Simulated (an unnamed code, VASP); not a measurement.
# Ca3TlN: VASP beside the unnamed code

One calculation is typed for both programs; each brings its own data sets. How far apart do they land? The cell is taken from a series of runs on this material, whose earlier steps may have relaxed, scaled, displaced or heated it; both programs get it as it stands.

Program: the unnamed code. Level of theory: plane waves, with VASP 6.6.1 beside it; PBEsol. Results are calculated unless marked as measured.

**1. The starting structure**

Symmetry: Pm-3m, No. 221, cubic system. The conventional cell has a = 4.876 Å, b = 4.876 Å, c = 4.876 Å, α = 90.00°, β = 90.00°, γ = 90.00°. Ca has 2 N at 2.44 Å nearest. Nearest to Tl lie 12 Ca at 3.45 Å. N has 6 Ca at 2.44 Å nearest. Farther neighbours and most contacts between anions are not listed.

Structure file:

```cif
data_structure
_symmetry_space_group_name_H-M 'Pm-3m'
_symmetry_Int_Tables_number 221
_cell_length_a 4.8758
_cell_length_b 4.8758
_cell_length_c 4.8758
_cell_angle_alpha 90.000
_cell_angle_beta 90.000
_cell_angle_gamma 90.000
_cell_volume 115.92
loop_
_atom_site_label
_atom_site_type_symbol
_atom_site_symmetry_multiplicity
_atom_site_Wyckoff_symbol
_atom_site_fract_x
_atom_site_fract_y
_atom_site_fract_z
_atom_site_occupancy
Ca1 Ca 3 c 0.50000 0.50000 0.00000 1
Tl1 Tl 1 a 0.00000 0.00000 0.00000 1
N1 N 1 b 0.50000 0.50000 0.50000 1
```

**2. VASP: relaxation of cell and atoms, PBEsol**

The relaxed volume is the usual yardstick between codes: in a stiff, nearly cubic crystal its relative difference is about their pressure difference at one cell divided by the bulk modulus.

Lines of VASP's logs that name or quote its potential files are left out.

File INCAR:

```
SYSTEM = Ca3TlN
PREC = Accurate
ENCUT = 600
EDIFF = 1E-07
NELM = 120
ISMEAR = 1
SIGMA = 0.2
LREAL = .FALSE.
ALGO = Normal
GGA = PS
NBANDS = 30
LORBIT = 11
LWAVE = .FALSE.
LCHARG = .FALSE.
ISIF = 3
IBRION = 2
NSW = 80
EDIFFG = -0.005
LASPH = .TRUE.
GGA_COMPAT = .FALSE.
NELMIN = 4
KPAR = 2
```

File POSCAR:

```
Ca3TlN
1.0
    4.8758160000      0.0000000000      0.0000000000
    0.0000000000      4.8758160000      0.0000000000
    0.0000000000      0.0000000000      4.8758160000
Ca Tl N
3 1 1
Direct
    0.5000000000      0.5000000000      0.0000000000
    0.5000000000      0.0000000000      0.5000000000
    0.0000000000      0.5000000000      0.5000000000
    0.0000000000      0.0000000000      0.0000000000
    0.5000000000      0.5000000000      0.5000000000
```

File KPOINTS:

```
Automatic mesh
0
Gamma
8 8 8
0 0 0
```

The projector-augmented-wave data sets are Ca_sv, Tl_d and N (PBE family, release 64).

The run is started by

```console
$ mpirun -np 2 vasp_std
```

Numbers of over 12 decimals in the logs are rounded to 6 here.

The log of the run:

```text
[banner, memory and clock lines left out]
running    2 mpi-ranks, on    1 nodes
 distrk:  each k-point on    1 cores,    2 groups
 distr:  one band on    1 cores,    1 groups

 POSCAR found type information on POSCAR CaTlN
 POSCAR found :  3 types and       5 ions
|                                                                             |
|               ----> ADVICE to this user running VASP <----                  |
|                                                                             |
|     You enforced a specific xc type in the INCAR file but a different       |
|     [... a line on the potential file left out ...]
|     I HOPE YOU KNOW WHAT YOU ARE DOING!                                     |
|                                                                             |

 LDA part: xc-table for (Slater+PW92), standard interpolation
 POSCAR, INCAR and KPOINTS ok, starting setup
 FFT: planning ... GRIDC
 FFT: planning ... GRID_SOFT
 FFT: planning ... GRID
 WAVECAR not read
 entering main loop
       N       E                     dE             d eps       ncg     rms          rms(c)
DAV:   1     0.482224540065E+03    0.48222E+03   -0.26255E+04  2100   0.172E+03
DAV:   2     0.131801773845E+02   -0.46904E+03   -0.45670E+03  2210   0.464E+02
DAV:   3    -0.234340554353E+02   -0.36614E+02   -0.35785E+02  3328   0.102E+02
DAV:   4    -0.256366835661E+02   -0.22026E+01   -0.21898E+01  3170   0.216E+01
DAV:   5    -0.257422551946E+02   -0.10557E+00   -0.10540E+00  3060   0.434E+00    0.113E+01
DAV:   6    -0.216030790253E+02    0.41392E+01   -0.29710E+01  2594   0.192E+01    0.599E+00
DAV:   7    -0.212931005690E+02    0.30998E+00   -0.28201E+00  2596   0.670E+00    0.281E+00
DAV:   8    -0.211657916257E+02    0.12731E+00   -0.60194E-01  2470   0.389E+00    0.629E-01
DAV:   9    -0.211657626350E+02    0.28991E-04   -0.50358E-02  3324   0.104E+00    0.294E-01
DAV:  10    -0.211656394094E+02    0.12323E-03   -0.69812E-03  2822   0.393E-01    0.108E-01
DAV:  11    -0.211656810899E+02   -0.41680E-04   -0.24507E-03  2794   0.226E-01    0.693E-02
DAV:  12    -0.211656069563E+02    0.74134E-04   -0.92347E-04  2636   0.119E-01    0.188E-02
DAV:  13    -0.211655957581E+02    0.11198E-04   -0.11055E-04  2626   0.437E-02    0.798E-03
DAV:  14    -0.211655951162E+02    0.64197E-06   -0.84587E-06  2878   0.145E-02    0.289E-03
DAV:  15    -0.211655953269E+02   -0.21073E-06   -0.38978E-06  2412   0.619E-03    0.244E-03
DAV:  16    -0.211655950933E+02    0.23364E-06   -0.10486E-06  2374   0.355E-03    0.275E-04
DAV:  17    -0.211655951022E+02   -0.89349E-08   -0.46531E-08  1320   0.105E-03
   1 F= -.21165595E+02 E0= -.21165695E+02  d E =-.211656E+02
 curvature:   0.00 expect dE= 0.000E+00 dE for cont linesearch  0.000E+00
 trial: gam= 0.00000 g(F)=  0.000E+00 g(S)=  0.380E-03 ort = 0.000E+00 (trialstep = 0.100E+01)
 search vector abs. value=  0.380E-03
 bond charge predicted
       N       E                     dE             d eps       ncg     rms          rms(c)
DAV:   1    -0.211696848697E+02   -0.40898E-02   -0.10332E-01  2106   0.257E+00    0.366E-01
DAV:   2    -0.211666336047E+02    0.30513E-02   -0.11193E-02  2878   0.664E-01    0.192E-01
DAV:   3    -0.211657323427E+02    0.90126E-03   -0.27063E-03  3232   0.363E-01    0.626E-02
DAV:   4    -0.211657456112E+02   -0.13268E-04   -0.73799E-04  3320   0.940E-02    0.377E-02
DAV:   5    -0.211657550558E+02   -0.94446E-05   -0.52957E-05  2972   0.299E-02    0.247E-02
DAV:   6    -0.211657656960E+02   -0.10640E-04   -0.69791E-05  3302   0.269E-02    0.468E-03
DAV:   7    -0.211657655911E+02    0.10492E-06   -0.50300E-06  2804   0.988E-03    0.261E-03
DAV:   8    -0.211657650414E+02    0.54968E-06   -0.20592E-07  1890   0.233E-03    0.329E-04
DAV:   9    -0.211657649862E+02    0.55181E-07   -0.17815E-08  1218   0.832E-04
   2 F= -.21165765E+02 E0= -.21165880E+02  d E =-.169884E-03
 trial-energy change:   -0.000170  1 .order   -0.000170   -0.000380    0.000040
 step:   0.9044(harm=  0.9044)  dis= 0.00000  next Energy=   -21.165767 (dE=-0.172E-03)
 reached required accuracy - stopping structural energy minimisation
```

From OUTCAR (step 2):

```text
ion  position               nearest neighbor table
   1  0.500  0.500  0.000-   5 2.44   5 2.44   4 3.45   4 3.45   4 3.45   4 3.45
   2  0.500  0.000  0.500-   5 2.44   5 2.44   4 3.45   4 3.45   4 3.45   4 3.45
   3  0.000  0.500  0.500-   5 2.44   5 2.44   4 3.45   4 3.45   4 3.45   4 3.45
   4  0.000  0.000  0.000-   1 3.45   2 3.45   3 3.45   2 3.45   3 3.45   1 3.45   3 3.45   3 3.45
                             1 3.45   2 3.45   2 3.45   1 3.45
   5  0.500  0.500  0.500-   1 2.44   2 2.44   3 2.44   1 2.44   2 2.44   3 2.44

  LATTYP: Found a simple cubic cell.
 ALAT       =     4.8758160000

 Subroutine GETGRP returns: Found 48 space group operations
 (whereof 48 operations were pure point group operations)

The static configuration has the point symmetry O_h .

 Found     35 irreducible k-points:

   k-points           NKPTS =     35   k-points in BZ     NKDIM =     35   number of bands    NBANDS=     30

   dimension x,y,z NGX =    40 NGY =   40 NGZ =   40
   dimension x,y,z NGXF=    80 NGYF=   80 NGZF=   80

   ENCUT  =  600.0 eV  44.10 Ry    6.64 a.u.   9.74  9.74  9.74*2*pi/ulx,y,z

   NELECT =      48.0000    total number of electrons

 k-points in reciprocal lattice and weights: Automatic mesh
   0.00000000  0.00000000  0.00000000       0.002
   0.12500000  0.00000000  0.00000000       0.012
   0.25000000  0.00000000  0.00000000       0.012
   0.37500000  0.00000000  0.00000000       0.012
   0.50000000  0.00000000  0.00000000       0.006
   0.12500000  0.12500000  0.00000000       0.023
   0.25000000  0.12500000  0.00000000       0.047
   0.37500000  0.12500000  0.00000000       0.047
   0.50000000  0.12500000  0.00000000       0.023
[...]
0.50000000  0.50000000  0.37500000       0.012
   0.50000000  0.50000000  0.50000000       0.002

 average (electrostatic) potential at core
       1 -44.8342       2 -44.8342       3 -44.8342       4 -85.1279       5 -62.9016

 E-fermi :   4.0181

 k-point     1 :       0.0000    0.0000    0.0000
  band No.  band energies     occupation
    ...
     18      -7.1348      2.00000
     19      -2.9607      2.00000
     20       2.9679      2.00000
     21       2.9679      2.00000
     22       2.9679      2.00000
     23       4.9300     -0.00000
     24       4.9300     -0.00000
     25       5.6807     -0.00000
     26       5.6807     -0.00000
     27       5.6807     -0.00000
    ...

 k-point     2 :       0.1250    0.0000    0.0000
  band No.  band energies     occupation
    ...
     18      -7.1328      2.00000
     19      -2.8974      2.00000
     20       2.7409      2.00000
     21       2.9534      2.00000
     22       2.9534      2.00000
     23       4.2967     -0.06408
     24       5.0388     -0.00000
     25       5.1524     -0.00000
     26       5.1524     -0.00000
     27       5.7436     -0.00000
    ...

 k-point     3 :       0.2500    0.0000    0.0000
  band No.  band energies     occupation
    ...
     19      -2.7316      2.00000
     20       2.2728      2.00000
     21       2.9200      2.00000
     22       2.9200      2.00000
     23       3.2530      2.00000
     24       4.6920     -0.00002
     25       4.6920     -0.00002
     26       5.3440     -0.00000
     27       5.9930     -0.00000
     28       6.1050     -0.00000
    ...

  Total       -0.0121215     -0.0121215     -0.0121215      0.0000000     -0.0000000      0.0000000
  in kB       -0.1669873     -0.1669873     -0.1669873      0.0000000     -0.0000000      0.0000000
  external PRESSURE =      -0.1669873 kB  Pullay stress =       0.0000000 kB

  energy-cutoff  :      600.00
  volume of cell :      116.30
      direct lattice vectors                 reciprocal lattice vectors
     4.881208660  0.000000000  0.000000000     0.204867292 -0.000000000  0.000000000
     0.000000000  4.881208660  0.000000000    -0.000000000  0.204867292  0.000000000
    -0.000000000 -0.000000000  4.881208660    -0.000000000 -0.000000000  0.204867292

 POSITION                                       TOTAL-FORCE (eV/Angst)
 -----------------------------------------------------------------------------------
      2.44060      2.44060      0.00000        -0.000000      0.000000      0.000000
      2.44060     -0.00000      2.44060         0.000000     -0.000000      0.000000
     -0.00000      2.44060      2.44060         0.000000     -0.000000      0.000000
      0.00000      0.00000      0.00000        -0.000000     -0.000000      0.000000
      2.44060      2.44060      2.44060        -0.000000     -0.000000      0.000000
 -----------------------------------------------------------------------------------
    total drift:                                0.000000      0.000000     -0.000000

  FREE ENERGIE OF THE ION-ELECTRON SYSTEM (eV)
  ---------------------------------------------------
  free  energy   TOTEN  =       -21.1657649862 eV

  energy  without entropy=      -21.1661106594  energy(sigma->0) =      -21.16588021

 reached required accuracy - stopping structural energy minimisation

 total charge
# of ion       s       p       d       tot
------------------------------------------
    1        2.057   5.859   0.273   8.189
    2        2.057   5.859   0.273   8.189
    3        2.057   5.859   0.273   8.189
    4        1.074   0.653   9.579  11.306
    5        1.240   2.334   0.000   3.575
--------------------------------------------------
tot          8.486  20.566  10.397  39.448

[... 3 further parts left out ...]
```

(Part 1 of 2 ends here.)

[Lines on the potential files, build, host, timing and source positions are cut from VASP's logs without a mark.]

[Logs are printed without paths, hosts, clocks, repeated set-up lines and the standing remarks that a program may print on its own settings, such as how far it seeks lower states.]

[Hosts, paths, dates, database ids (printed as entryN), source tags and the programs' standing remarks are cut or masked in the printed files.]

[VASP runs that did not converge can be left out without a line of their own.]
